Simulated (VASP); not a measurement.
# In2Au3 in VASP: work function with PBE

Aim: the work function of In2Au3 with PBE.

Program: VASP 6.6.1. These are calculated values, not measurements. Logs are shortened: lines on timing, memory, paths and dates and some standing lists are left out, and cuts for length are marked.

### Step 1. The cell of the first run

The cell holds a slab with vacuum, 10 atoms: a = 4.620 Å, b = 4.620 Å, c = 24.443 Å, α = 90.00°, β = 90.00°, γ = 120.00°.

### Step 2. Work function, PBE (the (0 0 1) slab of In2Au3, cut from the database cell, not relaxed)

INCAR reads:

```
  PREC = Accurate
  ENCUT = 520
  EDIFF = 1E-6
  ISMEAR = 0
  SIGMA = 0.05
  LREAL = F
  LASPH = T
  NELM = 60
  ALGO = Fast
  ISIF = 2
  LWAVE = F
  LCHARG = T
  LDIPOL = T
  IDIPOL = 3
  DIPOL = 0.5 0.5 0.500
  GGA = PE
  LELF = T
  LVHAR = T
  LVACPOTAV = T
```

KPOINTS reads:

```
regular mesh
0
Gamma
  7 7 1
```

POSCAR reads:

```
In2Au3
1.0
    4.6202052422      0.0000000000      0.0000000000
   -2.3101026211      4.0012151104      0.0000000000
    0.0000000000      0.0000000000     24.4429595827
In Au
4 6
Direct
    0.3333333300      0.6666666600      0.3068368204
    0.6666666700      0.3333333400      0.4580771565
    0.3333333300      0.6666666600      0.5419228435
    0.6666666700      0.3333333400      0.6931631796
    0.6666666700      0.3333333400      0.3369783584
    0.0000000000      0.0000000000      0.3824569885
    0.3333333300      0.6666666600      0.4279356185
    0.6666666700      0.3333333400      0.5720643815
    0.0000000000      0.0000000000      0.6175430115
    0.3333333300      0.6666666600      0.6630216416
```

Potentials or basis: VASP PAW PBE potentials, release 64 (In_d, Au).

Launch:

```sh
$ cat potpaw_PBE.64/In_d/POTCAR potpaw_PBE.64/Au/POTCAR > POTCAR
$ mpirun -np 1 vasp_std > vasp.out
```

OUTCAR:

```text
PREC = Accurate
   ENCUT = 520
   EDIFF = 1E-6
   ISMEAR = 0
   LREAL = F
   LASPH = T
   NELM = 60
   ISIF = 2
   GGA = PE

 ion  position               nearest neighbor table
   1  0.333  0.667  0.307-   5 2.77   5 2.77   5 2.77   7 2.96   6 3.25   6 3.25   6 3.25
   2  0.667  0.333  0.458-   7 2.77   7 2.77   7 2.77   8 2.79   5 2.96   6 3.25   6 3.25   6 3.25
                             3 3.36   3 3.36   3 3.36
   3  0.333  0.667  0.542-   8 2.77   8 2.77   8 2.77   7 2.79  10 2.96   9 3.25   9 3.25   9 3.25
                             2 3.36   2 3.36   2 3.36
   4  0.667  0.333  0.693-  10 2.77  10 2.77  10 2.77   8 2.96   9 3.25   9 3.25   9 3.25
   5  0.667  0.333  0.337-   1 2.77   1 2.77   1 2.77   6 2.89   6 2.89   6 2.89   2 2.96   7 3.47
                             7 3.47   7 3.47
   6  0.000  0.000  0.382-   7 2.89   5 2.89   7 2.89   7 2.89   5 2.89   5 2.89   2 3.25   1 3.25
                             2 3.25   2 3.25   1 3.25   1 3.25
   7  0.333  0.667  0.428-   2 2.77   2 2.77   2 2.77   3 2.79   6 2.89   6 2.89   6 2.89   1 2.96
                             5 3.47   5 3.47   5 3.47
   8  0.667  0.333  0.572-   3 2.77   3 2.77   3 2.77   2 2.79   9 2.89   9 2.89   9 2.89   4 2.96
                            10 3.47  10 3.47  10 3.47
   9  0.000  0.000  0.618-   8 2.89  10 2.89   8 2.89   8 2.89  10 2.89  10 2.89   3 3.25   4 3.25
                             3 3.25   3 3.25   4 3.25   4 3.25
  10  0.333  0.667  0.663-   4 2.77   4 2.77   4 2.77   9 2.89   9 2.89   9 2.89   3 2.96   8 3.47
                             8 3.47   8 3.47

  LATTYP: Found a hexagonal cell.
 ALAT       =     4.6202052422
 C/A-ratio  =     5.2904488657

  Lattice vectors:

 A1 = (   4.6202052422,   0.0000000000,   0.0000000000)
 A2 = (  -2.3101026211,   4.0012151104,   0.0000000000)
 A3 = (   0.0000000000,   0.0000000000,  24.4429595827)

Analysis of symmetry for initial positions (statically):
=====================================================================
 Subroutine PRICEL returns:
 Original cell was already a primitive cell.

 Routine SETGRP: Setting up the symmetry group for a
 hexagonal supercell.

 Subroutine GETGRP returns: Found 12 space group operations
 (whereof 12 operations were pure point group operations)
 out of a pool of 24 trial point group operations.

The static configuration has the point symmetry D_3d.

Analysis of symmetry for dynamics (positions and initial velocities):
=====================================================================
 Subroutine PRICEL returns:
 Original cell was already a primitive cell.

 Routine SETGRP: Setting up the symmetry group for a
 hexagonal supercell.

 Subroutine GETGRP returns: Found 12 space group operations
 (whereof 12 operations were pure point group operations)
 out of a pool of 24 trial point group operations.

The dynamic configuration has the point symmetry D_3d.

 Subroutine INISYM returns: Found 12 space group operations
 (whereof 12 operations are pure point group operations),
 and found     1 'primitive' translations

----------------------------------------------------------------------------------------

                                     Primitive cell

  volume of cell :     451.8632

  direct lattice vectors                    reciprocal lattice vectors
     4.620205242  0.000000000  0.000000000     0.216440601  0.124962039  0.000000000
    -2.310102621  4.001215110  0.000000000     0.000000000  0.249924079  0.000000000
     0.000000000  0.000000000 24.442959583     0.000000000  0.000000000  0.040911576

  length of vectors
     4.620205242  4.620205242 24.442959583     0.249924079  0.249924079  0.040911576

  position of ions in fractional coordinates (direct lattice)
     0.333333330  0.666666660  0.306836820
     0.666666670  0.333333340  0.458077157
     0.333333330  0.666666660  0.541922843
     0.666666670  0.333333340  0.693163180
     0.666666670  0.333333340  0.336978358
     0.000000000  0.000000000  0.382456989
     0.333333330  0.666666660  0.427935619
     0.666666670  0.333333340  0.572064381
     0.000000000  0.000000000  0.617543011
     0.333333330  0.666666660  0.663021642

  ion indices of the primitive-cell ions
   primitive index   ion index
                 1           1
                 2           2
                 3           3
                 4           4
                 5           5
                 6           6
                 7           7
                 8           8
                 9           9
                10          10

----------------------------------------------------------------------------------------

 KPOINTS: regular mesh

Automatic generation of k-mesh.
 Grid dimensions read from file:
 generate k-points for:    7    7    1

 Generating k-lattice:

  Cartesian coordinates                     Fractional coordinates (reciprocal lattice)
     0.030920086  0.017851720  0.000000000     0.142857143  0.000000000  0.000000000
     0.000000000  0.035703440  0.000000000     0.000000000  0.142857143  0.000000000
     0.000000000  0.000000000  0.040911576     0.000000000  0.000000000  1.000000000

  Length of vectors
     0.035703440  0.035703440  0.040911576

  Shift w.r.t. Gamma in fractional coordinates (k-lattice)
     0.000000000  0.000000000  0.000000000

 Subroutine IBZKPT returns following result:
 ===========================================

 Found      8 irreducible k-points:

 Following reciprocal coordinates:
            Coordinates               Weight
  0.000000  0.000000  0.000000      1.000000
  0.142857  0.000000  0.000000      6.000000
  0.285714  0.000000  0.000000      6.000000
  0.428571 -0.000000  0.000000      6.000000
  0.142857  0.142857  0.000000      6.000000
  0.285714  0.142857  0.000000     12.000000
  0.428571  0.142857  0.000000      6.000000
  0.285714  0.285714  0.000000      6.000000
   k-points           NKPTS =      8   k-points in BZ     NKDIM =      8   number of bands    NBANDS=     70
   number of dos      NEDOS =    301   number of ions     NIONS =     10
   total plane-waves  NPLWV = 248832
   dimension x,y,z NGX =    36 NGY =   36 NGZ =  192
   dimension x,y,z NGXF=    72 NGYF=   72 NGZF=  384
   ions per type =               4   6
   NGX,Y,Z   is equivalent  to a cutoff of  12.95, 12.95, 13.06 a.u.
   NGXF,Y,Z  is equivalent  to a cutoff of  25.91, 25.91, 26.12 a.u.
 SYSTEM =  unknown system
   PREC   = accura    normal or accurate (medium, high low for compatibility)
   ISTART =      0    job   : 0-new  1-cont  2-samecut
   ICHARG =      2    charge: 1-file 2-atom 10-const
   ISPIN  =      1    spin polarized calculation?
   LNONCOLLINEAR =      F non collinear calculations
   LSORBIT =      F    spin-orbit coupling
   LASPH  =      T    aspherical Exc in radial PAW
   ENCUT  =  520.0 eV  38.22 Ry    6.18 a.u.   8.59  8.59 45.45*2*pi/ulx,y,z
   NELM   =     60;   NELMIN=  2; NELMDL= -5     # of ELM steps
   EDIFF  = 0.1E-05   stopping-criterion for ELM
   LREAL  =      F    real-space projection
   EDIFFG = 0.1E-04   stopping-criterion for IOM
   NSW    =      0    number of steps for IOM
   IBRION =     -1    ionic relax: 0-MD 1-quasi-New 2-CG
   NFREE  =      0    steps in history (QN), initial steepest desc. (CG)
   ISIF   =      2    stress and relaxation
   ISYM   =      2    0-nonsym 1-usesym 2-fastsym
   POTIM  = 0.5000    time-step for ionic-motion
   TEBEG  =    0.0;   TEEND  =   0.0 temperature during run
   PSTRESS=    0.0 pullay stress
   NELECT =     118.0000    total number of electrons
   NUPDOWN=      -1.0000    fix difference up-down
   EMIN   =  10.00;   EMAX   =-10.00  energy-range for DOS
   EFERMI =   0.00;   METHOD = LEGACY
   ISMEAR =     0;   SIGMA  =   0.05  broadening in eV -4-tet -1-fermi 0-gaus
   EFERMI_NEDOS =   21; number of points for ismear=-14 and -15
   IALGO  =     68    algorithm
   IMIX   =      4    mixing-type and parameters
     AMIX     =   0.40;   BMIX     =  1.00
     AMIX_MAG =   1.60;   BMIX_MAG =  1.00
  volume/ion in A,a.u.               =      45.19       304.93
  Fermi-wavevector in a.u.,A,eV,Ry     =   1.046405  1.977419 14.897885  1.094964
  Thomas-Fermi vector in A             =   2.181242
   LORBIT       =      0    0 simple, 1 ext, 2 COOP (PROOUT), +10 PAW based schemes
   GGA     = PE    functional components
   LHFCALC =     F    Hartree Fock is set to
   AEXX    =    0.0000 exact exchange contribution
   IVDW    =     0    specifies the selected vdW correction
   LEPSILON=     F    determine dielectric tensor
   LRPA    =     F    only Hartree local field effects (RPA)
 non-spin polarized calculation
 RMM-DIIS sequential band-by-band and
 Gauss-broadening in eV      SIGMA  =   0.05
  energy-cutoff  :      520.00
  volume of cell :      451.86
 maximum number of plane-waves:     12245
 NGX is ok and might be reduce to    36
   NGX = 17   NGY = 17   NGZ = 91

 dipolmoment           0.000000      0.000000      0.000000 electrons x Angstroem

 number of electron     117.9999994 magnetization

 dipolmoment           0.000000      0.000000     -0.000000 electrons x Angstroem

 Free energy of the ion-electron system (eV)
  ---------------------------------------------------
  ext. energy  EPLUGINS =         0.00000000
  ---------------------------------------------------
  free energy    TOTEN  =       -30.09609371 eV

  energy without entropy =      -30.08922517  energy(sigma->0) =      -30.09265944

 E-fermi :   1.5957     XC(G=0):  -5.9168

 val. band max:        1.5387254437   @ k =   0.1429   0.0000   0.0000
 cond. band min:       1.6132048393   @ k =   0.1429   0.1429   0.0000
 fundamental gap:      0.0744793956
 Fermi energy:         1.5957306508

 k-point     1 :       0.0000    0.0000    0.0000
  band No.  band energies     occupation
      1     -13.1813      2.00000
      2     -13.1722      2.00000
      3     -13.1722      2.00000
      4     -13.1285      2.00000
      5     -13.1285      2.00000
      6     -13.0472      2.00000
[... 62 lines left out ...]
     69       5.8223      0.00000
     70       5.9790      0.00000

 k-point     2 :       0.1429    0.0000    0.0000
  band No.  band energies     occupation
      1     -13.1785      2.00000
      2     -13.1694      2.00000
      3     -13.1616      2.00000
      4     -13.1318      2.00000
      5     -13.1223      2.00000
      6     -13.0500      2.00000
[... 62 lines left out ...]
     69       5.8739      0.00000
     70       6.0487      0.00000

 k-point     3 :       0.2857    0.0000    0.0000
  band No.  band energies     occupation
      1     -13.1733      2.00000
      2     -13.1624      2.00000
      3     -13.1433      2.00000
      4     -13.1233      2.00000
      5     -13.1059      2.00000
      6     -13.0612      2.00000
[... 62 lines left out ...]
     69       5.7025      0.00000
     70       6.2880      0.00000

 k-point     4 :       0.4286   -0.0000    0.0000
  band No.  band energies     occupation
      1     -13.1769      2.00000
      2     -13.1562      2.00000
      3     -13.1189      2.00000
      4     -13.0960      2.00000
      5     -13.0837      2.00000
      6     -13.0818      2.00000
[... 62 lines left out ...]
     69       5.5709      0.00000
     70       6.2220      0.00000

 k-point     5 :       0.1429    0.1429    0.0000
  band No.  band energies     occupation
      1     -13.1718      2.00000
      2     -13.1654      2.00000
      3     -13.1435      2.00000
      4     -13.1379      2.00000
      5     -13.1077      2.00000
      6     -13.0570      2.00000
[... 62 lines left out ...]
     69       5.8330      0.00000
     70       5.9561      0.00000

 k-point     6 :       0.2857    0.1429    0.0000
  band No.  band energies     occupation
      1     -13.1664      2.00000
      2     -13.1603      2.00000
      3     -13.1350      2.00000
      4     -13.1119      2.00000
      5     -13.0840      2.00000
      6     -13.0762      2.00000
[... 62 lines left out ...]
     69       6.2314      0.00000
     70       6.4363      0.00000

 k-point     7 :       0.4286    0.1429    0.0000
  band No.  band energies     occupation
      1     -13.1686      2.00000
      2     -13.1578      2.00000
      3     -13.1140      2.00000
      4     -13.1013      2.00000
      5     -13.0851      2.00000
      6     -13.0685      2.00000
[... 62 lines left out ...]
     69       6.1899      0.00000
     70       6.7615      0.00000

 k-point     8 :       0.2857    0.2857    0.0000
  band No.  band energies     occupation
      1     -13.1615      2.00000
      2     -13.1472      2.00000
      3     -13.1352      2.00000
      4     -13.1039      2.00000
      5     -13.0831      2.00000
      6     -13.0592      2.00000
[... 62 lines left out ...]
     69       6.7744      0.00000
     70       7.2186      0.00000

------------------------ aborting loop because EDIFF is reached ----------------------------------------

  FORCE on cell =-STRESS in cart. coord.  units (eV):
  Direction    XX          YY          ZZ          XY          YZ          ZX
  --------------------------------------------------------------------------------------
  -------------------------------------------------------------------------------------
  Total        2.3078468      2.3078468      4.3571385     -0.0000000      0.0000000      0.0000000
  in kB        8.1829633      8.1829633     15.4491642     -0.0000000      0.0000000      0.0000000
  external PRESSURE =      10.6050303 kB  Pullay stress =       0.0000000 kB

 VOLUME and BASIS-vectors are now :
 -----------------------------------------------------------------------------
  energy-cutoff  :      520.00
  volume of cell :      451.86
      direct lattice vectors                 reciprocal lattice vectors
     4.620205242  0.000000000  0.000000000     0.216440601  0.124962039  0.000000000
    -2.310102621  4.001215110  0.000000000     0.000000000  0.249924079  0.000000000
     0.000000000  0.000000000 24.442959583     0.000000000  0.000000000  0.040911576

 POSITION                                       TOTAL-FORCE (eV/Angst)
 -----------------------------------------------------------------------------------
      0.00000      2.66748      7.50000         0.000000      0.000000     -0.305687
      2.31010      1.33374     11.19676         0.000000     -0.000000     -0.036757
      0.00000      2.66748     13.24620         0.000000      0.000000      0.036757
      2.31010      1.33374     16.94296        -0.000000     -0.000000      0.305687
      2.31010      1.33374      8.23675         0.000000      0.000000     -0.263516
      0.00000      0.00000      9.34838        -0.000000      0.000000     -0.030943
      0.00000      2.66748     10.46001         0.000000     -0.000000      0.214387
      2.31010      1.33374     13.98295         0.000000      0.000000     -0.214387
      0.00000      0.00000     15.09458        -0.000000     -0.000000      0.030943
      0.00000      2.66748     16.20621         0.000000     -0.000000      0.263516
 -----------------------------------------------------------------------------------
    total drift:                                0.000000      0.000000      0.000000

  FREE ENERGIE OF THE ION-ELECTRON SYSTEM (eV)
  ---------------------------------------------------
  free  energy   TOTEN  =       -30.0960937147 eV

  energy  without entropy=      -30.0892251709  energy(sigma->0) =      -30.09265944

 vacuum level on the upper side and lower side of the slab         5.769         5.769
```

Run time: 11 min. Hardware: 1 thread of Intel Xeon Platinum 8259CL at 2.50GHz (Skylake/Cascade Lake), shared host; peak memory 0.64 GiB.

What came out:

- Free energy: -30.0961 eV
- Largest force: 0.306 eV/Å
- Band gap on the k mesh: none (metal or under the smearing width)
- Work function of the upper face: 4.17 eV
- Work function of the lower face: 4.17 eV

Forces on the atoms (eV/Å):
```
In   0.000  0.000 -0.306
In   0.000  0.000 -0.037
In   0.000  0.000  0.037
In   0.000  0.000  0.306
Au   0.000  0.000 -0.264
Au   0.000  0.000 -0.031
Au   0.000  0.000  0.214
Au   0.000  0.000 -0.214
Au   0.000  0.000  0.031
Au   0.000  0.000  0.264
```
